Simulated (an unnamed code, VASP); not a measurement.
**Cross-check of InF3 (R-3c) between VASP and the unnamed code**

One calculation is typed for both programs; each brings its own data sets. How far apart do they land? The two relaxations start from unlike cells of this crystal (the structure described is the unnamed code's start), so only their ends are compared.

Main program and level: unnamed code; plane waves, with VASP 6.6.1 beside it; LDA.

### 1. The structure

Symmetry: R-3c, No. 167, trigonal system. Conventional cell: a = 5.204 Å, b = 5.204 Å, c = 14.723 Å, α = 90.00°, β = 90.00°, γ = 120.00°. In has 6 F at 2.08 Å nearest. F has 2 In at 2.08 Å nearest. Farther neighbours and most contacts between anions are not listed.

### 2. The unnamed code: relaxation of cell and atoms, LDA

The unnamed code runs on its default PAW (the set named soft_2) files.

The relaxed volume is the usual yardstick between codes: in a stiff, nearly cubic crystal its relative difference is about their pressure difference at one cell divided by the bulk modulus.

File input.yaml:

```yaml
crystal:
  lattice:
    - [2.6021412, 1.5023469, 4.9075061]
    - [-2.6021412, 1.5023469, 4.9075061]
    - [0.0, -3.0046938, 4.9075061]
  atoms:
    - { symbol: In, position: [1.0, 1.0, 0.0] }
    - { symbol: In, position: [0.5, 0.5, 0.5] }
    - { symbol: F, position: [0.89570922, 0.25, 0.60429078] }
    - { symbol: F, position: [0.25, 0.60429078, 0.89570922] }
    - { symbol: F, position: [0.39570922, 0.10429078, 0.75] }
    - { symbol: F, position: [0.75, 0.39570922, 0.10429078] }
    - { symbol: F, position: [0.10429078, 0.75, 0.39570922] }
    - { symbol: F, position: [0.60429078, 0.89570922, 0.25] }
basis:
  ecutwfc: 420
  xc_grid: 2
hamiltonian:
  xc: lda
kpoints:
  mp_grid: { grid: [6, 6, 6] }
scf:
  occupations: { method: fermi_dirac, width: 0.01 }
  max_iter: 150
output:
  forces: true
  stress: true
relax:
  f_tol: 0.01
  max_steps: 60
  cell: {}
checkpoint:
  write: "../lda.run"
  compress: false
  write_wavefunctions: false
  write_every: 100000
```

Started as:

```sh
$ dft run input.yaml --threads 1 --pin off --max-ram 2355MiB --backend cpu --events-out ev --progress --plain --runs-dir out
```

Numbers of over 12 decimals in the logs are rounded to 6 here.

The program printed:

```text
Engine: dft, x86_64-unknown-linux-gnu
Pseudopotentials: kind: paw
Pseudopotential: In, paw, valence charge 13, recommended cutoff 420 eV (normal), In.paw
Pseudopotential: F, paw, valence charge 7, recommended cutoff 420 eV (normal), F.paw
Functional definition: SPW92
  exchange = slater_x
  correlation = pw_c
Crystal: 8 atoms, lattice volume = 115.110 Å³
Basis set: ecut = 420 eV, 2249 PW (Γ), exchange–correlation on 80×80×80 points (8 copies of the dense FFT grid, shifted against one another)
Bands: 42, of which v1, the nominal top of the filled ones, is band 34 counted from 1 (33 counted from 0)
Symmetry: 12 space group operations
Space group: R-3c (ITA 167), of the structure as read, at distance tolerance 4.9e-5 Å
k-points: 32 of 216
Non-local potential: In, projectors of the file, l = 0: 2, l = 1: 2, l = 2: 2, l = 3: 2
Non-local potential: F, projectors of the file, l = 0: 2, l = 1: 2, l = 2: 1
PAW form: soft (Blöchl's): semilocal exchange-correlation on the pseudo side does not see the compensation charge
PAW frozen core: In, regenerated for the run's functional, and the local potential with it (the file was generated under x = pbe(κ = 0.804, μ = 0.219515), c = pbe(β = 0.066725))
PAW frozen core: F, regenerated for the run's functional, and the local potential with it (the file was generated under x = pbe(κ = 0.804, μ = 0.219515), c = pbe(β = 0.066725))
PAW one-centre angular grid: In, 590 points (default); XC on 64 Gauss nodes
PAW one-centre angular grid: F, 110 points (default); XC on 64 Gauss nodes
Initial density: superposition of atomic densities (neutral atoms: chi_scale 0, normalization atom), corrected by the library's trained network
Initial wavefunctions: pseudopotential atomic-orbital guess
Functional: x = slater, c = lda
SCF iter   1: F=—  HF=-15679.966284 eV  |F-HF|=—  |Δ(HF+E_count)|=         —  Δρ=2.04e-2  dr2=3.33e-1  ethr=1.77e-3  ⟨swp⟩=6.0  Hψ=5376  notcnv=0
preconditioner: auto → Resta (q_TF=auto, 2.499 Å⁻¹)  ε∞=3.6  [insulator: Δε(μ)=3.795 eV  Ē_g=17.761 eV  σ=0.010 eV  W_gap=1.00  n_scr=26 (ndim 8)  ℏωp=28.5 eV  f_vac=0.174  D(μ)=0.00/eV (n_scr^D=0)  ε∞_Penn≈3.6]
SCF iter   2: F=—  HF=-15679.867963 eV  |F-HF|=—  |Δ(HF+E_count)|=   9.83e-2  Δρ=5.02e-3  dr2=1.06e-2  ethr=4.89e-4  ⟨swp⟩=2.1  Hψ=2320  notcnv=0  defer=83
SCF iter   3: F=—  HF=-15679.864567 eV  |F-HF|=—  |Δ(HF+E_count)|=   3.40e-3  Δρ=1.92e-3  dr2=2.58e-3  ethr=1.56e-5  ⟨swp⟩=2.0  Hψ=2319  notcnv=0  defer=83
SCF iter   4: F=—  HF=-15679.864019 eV  |F-HF|=—  |Δ(HF+E_count)|=   5.48e-4  Δρ=9.08e-4  dr2=6.28e-4  ethr=3.79e-6  ⟨swp⟩=1.0  Hψ=1261  notcnv=0  defer=83
SCF iter   5: F=—  HF=-15679.863833 eV  |F-HF|=—  |Δ(HF+E_count)|=   1.85e-4  Δρ=1.95e-4  dr2=3.46e-5  ethr=9.24e-7  ⟨swp⟩=2.0  Hψ=1581  notcnv=0  defer=83
SCF iter   6: F=—  HF=-15679.863830 eV  |F-HF|=—  |Δ(HF+E_count)|=   3.31e-6  Δρ=2.52e-5  dr2=6.36e-7  ethr=5.09e-8  ⟨swp⟩=2.8  Hψ=2317  notcnv=0  defer=83
SCF iter   7: F=-15679.863830 eV  HF=-15679.863830 eV  |F-HF|=2.69e-10  |Δ(HF+E_count)|=   6.55e-8  Δρ=2.59e-6  dr2=8.83e-9  ethr=1.47e-10  ⟨swp⟩=4.0  Hψ=4703  notcnv=0
SCF 1 converged in 7 iterations: F = -15679.863830 eV  dr2 = 8.83e-9
  greatest PAW one-centre occupation: 0.993 electrons in one spin orbital (limit 2), on the In atom at site 0 (counted from 0), in its partial waves of l = 2
relax step   1: F+E_penalty+E_count = -15679.86382996 eV  Δ(F+E_penalty+E_count) = +0.000e0 eV  max|allowed force component| = 2.038e-1 eV/Å  Δτ_max = 0.0000 Å  P = -4.187 GPa  Ω = 115.110 Å³  (7 SCF iters, dr2 threshold 1.00e-7 eV, accepted)
[...]
relax step   7: F+E_penalty+E_count = -15679.93214760 eV  Δ(F+E_penalty+E_count) = -4.784e-4 eV  max|allowed force component| = 5.078e-4 eV/Å  Δτ_max = 0.0026 Å  P = -0.009 GPa  Ω = 109.144 Å³  energy of the carried Pulay correction = +8.476e-3 eV  (5 SCF iters, dr2 threshold 3.32e-8 eV, accepted)
[...]
relax step   8: F+E_penalty+E_count = -15679.92367867 eV  Δ(F+E_penalty+E_count) = +8.469e-3 eV  max|allowed force component| = 1.831e-4 eV/Å  Δτ_max = 0.0000 Å  P = -0.083 GPa  Ω = 109.144 Å³  stress off target by 1.03e-1 GPa  SCF on the basis re-selected at this cell (its energy is not comparable with the rows above)  (5 SCF iters)
[...]
relax step   9: F+E_penalty+E_count = -15679.92586373 eV  Δ(F+E_penalty+E_count) = -2.185e-3 eV  max|allowed force component| = 8.804e-4 eV/Å  Δτ_max = 0.0051 Å  P = -0.009 GPa  Ω = 108.810 Å³  energy of the carried Pulay correction = +2.029e-3 eV  (5 SCF iters, dr2 threshold 2.68e-8 eV, accepted)
[...]
relax step  10: F+E_penalty+E_count = -15679.92384724 eV  Δ(F+E_penalty+E_count) = +2.016e-3 eV  max|allowed force component| = 8.208e-4 eV/Å  Δτ_max = 0.0000 Å  P = -0.018 GPa  Ω = 108.810 Å³  stress off target by 3.11e-2 GPa  SCF on the basis re-selected at this cell (its energy is not comparable with the rows above)  (5 SCF iters)
basis re-selected at this cell: Δ(F+E_penalty+E_count) = +2.016e-3 eV, ΔP = -0.009 GPa vs the last step (what re-selecting the basis moved, of the pressure what is left beyond the Pulay correction that the steps carried, after the strain that the cell walked since its last selection, with what the two solves' SCF thresholds leave and, on support functions, any second-order correction that the steps lacked; it is no m [...]
SCF converged after 5 iterations
Free energy (F): -15679.923847 eV
Harris-Foulkes:  -15679.923847 eV  (|F-HF|=7.28e-12)
Internal energy: -15679.923847 eV  (E = F + TS)
E sigma→0 (E₀):  -15679.923847 eV
Fermi energy:    3.980836 eV
--- Per-component energies (eV) ---
  E_band       = -363.581195
  E_kinetic    = 1722.751014
  E_local      = -6084.260985  (includes V_loc(G=0)·N_el)
  E_nonlocal   = 1206.918614
  E_hartree    = 2312.189343
  E_xc         = -886.844278
  E_vxc        = -798.513203  (∫ρ·V_xc dr)
  E_paw        = -9173.395655  (= ΣΔE_a)
  E_vpaw       = -1034.867264  (= ΣTr[D̂ρ^β])
  E_aug_tail   = 0.012258  (compensation charges beyond the density's cutoff)
  E_ewald      = -4778.542742
  E_core_change = 1.248583  (= ΣΔE_core)
  E_smearing   = -0.000000  (= −TS)
  E_closure    = -0.000000  (closes the sum)
  Σ components = -15679.923847   (vs F -15679.923847, Δ=0.00e0)
--- Forces (eV/Å), atoms counted from 1 ---
  atom   1  In     0.00000000     0.00000000     0.00000000
  atom   2  In    -0.00000000     0.00000000     0.00000000
  atom   3  F      0.00041041     0.00071084     0.00000000
  atom   4  F      0.00041041    -0.00071084     0.00000000
  atom   5  F      0.00082081    -0.00000000     0.00000000
  atom   6  F     -0.00041041     0.00071084    -0.00000000
  atom   7  F     -0.00041041    -0.00071084    -0.00000000
  atom   8  F     -0.00082081     0.00000000    -0.00000000
  max |Σ_I F_I| component: 5.78e-19 eV/Å
--- Stress (GPa, compression-positive) ---
       -0.031119       0.000000      -0.000000
        0.000000      -0.031119      -0.000000
       -0.000000      -0.000000       0.008880
  P = ⅓ Tr σ = -0.0178 GPa (-0.178 kbar)
--- Relaxed structure (7 steps of the walk, 7 accepted, 3 SCFs on fresh bases) ---
  F+E_penalty+E_count = -15679.92384724 eV   max|allowed force component| = 8.208e-4 eV/Å   (the final SCF, on the basis selected at the relaxed cell)
  cell:  # Å, volume = 108.8098 Å³
    - [2.545385, 1.469579, 4.848083]
    - [-2.545385, 1.469579, 4.848083]
    - [0, -2.939158, 4.848083]
  atoms:
    - { symbol: In, position: [1.0, 1.0, 0.0] }
    - { symbol: In, position: [0.5, 0.5, 0.5] }
    - { symbol: F, position: [0.903469, 0.250000, 0.596531] }
    - { symbol: F, position: [0.250000, 0.596531, 0.903469] }
    - { symbol: F, position: [0.403469, 0.096531, 0.75] }
    - { symbol: F, position: [0.75, 0.403469, 0.096531] }
    - { symbol: F, position: [0.096531, 0.75, 0.403469] }
    - { symbol: F, position: [0.596531, 0.903469, 0.250000] }
```

Wall time 73 s (1 thread of AMD EPYC 7R43 (Zen 3), shared host); peak memory 0.49 GiB.

Reading the cycles: dr2 is the Hartree energy of the density residual (eV), the measure of convergence; HF is the Harris–Foulkes estimate of the energy, which meets the free energy F at convergence.

### 3. VASP: relaxation of cell and atoms, LDA

Its own start cell and the same functional (in two slightly different forms), mesh and smearing now go to VASP, with its own data sets.

Lines of VASP's logs that name or quote its potential files are left out.

File INCAR:

```
SYSTEM = InF3
PREC = Accurate
ENCUT = 600
EDIFF = 1E-07
NELM = 120
ISMEAR = -1
SIGMA = 0.01
LREAL = .FALSE.
ALGO = Normal
GGA = CA
NBANDS = 42
LORBIT = 11
LWAVE = .FALSE.
LCHARG = .FALSE.
ISIF = 3
IBRION = 2
NSW = 80
EDIFFG = -0.005
LASPH = .TRUE.
GGA_COMPAT = .FALSE.
NELMIN = 4
EFERMI = MIDGAP
KPAR = 2
```

File POSCAR:

```
InF3
1.0
    2.5244642270      1.4575002772      4.8686881865
   -2.5244642270      1.4575002772      4.8686881865
    0.0000000000     -2.9150005543      4.8686881865
In F
2 6
Direct
    0.0000000000      0.0000000000      0.0000000000
    0.5000000000      0.5000000000      0.5000000000
    0.9093786893      0.2499999334      0.5906214792
    0.2499999424      0.5906215708      0.9093785887
    0.4093785977      0.0906214703      0.7500000340
    0.7500001256      0.4093784971      0.0906214792
    0.0906213787      0.7500001345      0.4093785887
    0.5906214703      0.9093785977      0.2500000340
```

File KPOINTS:

```
Automatic mesh
0
Gamma
6 6 6
0 0 0
```

Potentials, in the order of the species: In_d and F (LDA family, release 64).

Started as:

```sh
$ mpirun -np 2 vasp_std
```

The program printed:

```text
[banner, memory and clock lines left out]
running    2 mpi-ranks, on    1 nodes
 distrk:  each k-point on    1 cores,    2 groups
 distr:  one band on    1 cores,    1 groups

 POSCAR found type information on POSCAR InF
 POSCAR found :  2 types and       8 ions
 LDA part: xc-table for (Slater(with rela. corr.)+CA(PZ))
 , standard interpolation
 POSCAR, INCAR and KPOINTS ok, starting setup
 FFT: planning ... GRIDC
 FFT: planning ... GRID_SOFT
 FFT: planning ... GRID
 WAVECAR not read
 entering main loop
       N       E                     dE             d eps       ncg     rms          rms(c)
DAV:   1     0.104202941700E+04    0.10420E+04   -0.36870E+04  2730   0.231E+03
DAV:   2     0.112075071511E+03   -0.92995E+03   -0.88583E+03  3112   0.625E+02
DAV:   3    -0.357554971586E+02   -0.14783E+03   -0.14583E+03  2784   0.248E+02
DAV:   4    -0.442938396431E+02   -0.85383E+01   -0.84467E+01  3380   0.643E+01
DAV:   5    -0.446144847830E+02   -0.32065E+00   -0.32021E+00  3584   0.123E+01    0.166E+01
DAV:   6    -0.405354674500E+02    0.40790E+01   -0.13581E+01  4208   0.474E+01    0.115E+01
DAV:   7    -0.404390029495E+02    0.96465E-01   -0.97435E-01  3134   0.622E+00    0.345E+00
DAV:   8    -0.403656790456E+02    0.73324E-01   -0.82197E-02  3968   0.250E+00    0.124E+00
DAV:   9    -0.403471493683E+02    0.18530E-01   -0.20459E-02  4224   0.217E+00    0.118E-01
DAV:  10    -0.403476461941E+02   -0.49683E-03   -0.57370E-03  3386   0.562E-01    0.202E-01
DAV:  11    -0.403476314087E+02    0.14785E-04   -0.18590E-04  4554   0.136E-01    0.119E-01
DAV:  12    -0.403476328944E+02   -0.14857E-05   -0.14321E-05  3910   0.293E-02    0.552E-02
DAV:  13    -0.403476319244E+02    0.97004E-06   -0.45767E-06  4016   0.179E-02    0.983E-03
DAV:  14    -0.403476319369E+02   -0.12535E-07   -0.11739E-07  2002   0.283E-03
   1 F= -.40347632E+02 E0= -.40347632E+02  d E =-.403476E+02
[...]
2 F= -.40347660E+02 E0= -.40347660E+02  d E =-.282571E-04
[...]
3 F= -.40347661E+02 E0= -.40347661E+02  d E =-.290560E-04
[...]
4 F= -.40347684E+02 E0= -.40347684E+02  d E =-.233460E-04
 ZBRENT: can't locate minimum, use default step
 trial-energy change:   -0.000023  1 .order   -0.000023   -0.000026   -0.000021
 step:   2.8225(harm=  3.5943)  dis= 0.00100  next Energy=   -40.347727 (dE=-0.664E-04)
 bond charge predicted
       N       E                     dE             d eps       ncg     rms          rms(c)
DAV:   1    -0.403480416206E+02   -0.35728E-03   -0.53531E-02  2772   0.149E+00    0.155E-01
DAV:   2    -0.403478676219E+02    0.17400E-03   -0.12643E-03  4208   0.334E-01    0.899E-02
DAV:   3    -0.403477277397E+02    0.13988E-03   -0.86056E-05  4180   0.139E-01    0.165E-02
DAV:   4    -0.403477252955E+02    0.24442E-05   -0.23936E-05  4160   0.338E-02    0.102E-02
DAV:   5    -0.403477252619E+02    0.33597E-07   -0.59514E-07  2738   0.932E-03
   5 F= -.40347725E+02 E0= -.40347725E+02  d E =-.642690E-04
 curvature:  -2.96 expect dE=-0.755E-05 dE for cont linesearch -0.485E-05
 trial: gam=-0.19266 g(F)=  0.591E-06 g(S)=  0.196E-05 ort = 0.104E-04 (trialstep = 0.113E+01)
 search vector abs. value=  0.989E-06
 reached required accuracy - stopping structural energy minimisation
```

(Part 1 of 2 ends here.)

[Lines on the potential files, build, host, timing and source positions are cut from VASP's logs without a mark.]

[Logs are printed without paths, hosts, clocks, repeated set-up lines and the standing remarks that a program may print on its own settings, such as how far it seeks lower states.]

[Hosts, paths, dates, database ids (printed as entryN), source tags and the programs' standing remarks are cut or masked in the printed files.]

[VASP runs that did not converge can be left out without a line of their own.]
